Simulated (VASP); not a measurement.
Energy against volume of Sn (diamond). Calculation: PW91 GGA, VASP's PBE PAW potentials (set 64) (plane waves; VASP).

```
V (Å³/atom)  E (eV/atom)
-----------  -----------
34.533          -3.86142
35.635          -3.87433
36.738          -3.87850
37.840          -3.87528
38.942          -3.86574
```

Task: Fit a third-order Birch-Murnaghan equation of state.

Result: 
```yaml
volume_per_atom: 36.78 Å^3/atom
bulk_modulus: 35.7 GPa
pressure_derivative_of_the_bulk_modulus: 4.42
lattice_constant_a: 6.651 Å
```

Measured: bulk modulus 42.8 GPa at 0 K (computed value off by -16.7 %), as given by Daniel Mejia-Rodriguez et al., Physical Review B (2018), arXiv:1807.09216 [0 K value with the zero-point phonon effect removed]; a 6.477 Å at 0 K (computed value off by +2.7 %), as given by Daniel Mejia-Rodriguez et al., Physical Review B (2018), arXiv:1807.09216 [static lattice: zero-point anharmonic expansion removed].

The compound is Sn in the diamond structure, grey tin, stable below 13 °C. It was relaxed first, which changed the volume by +8 %.
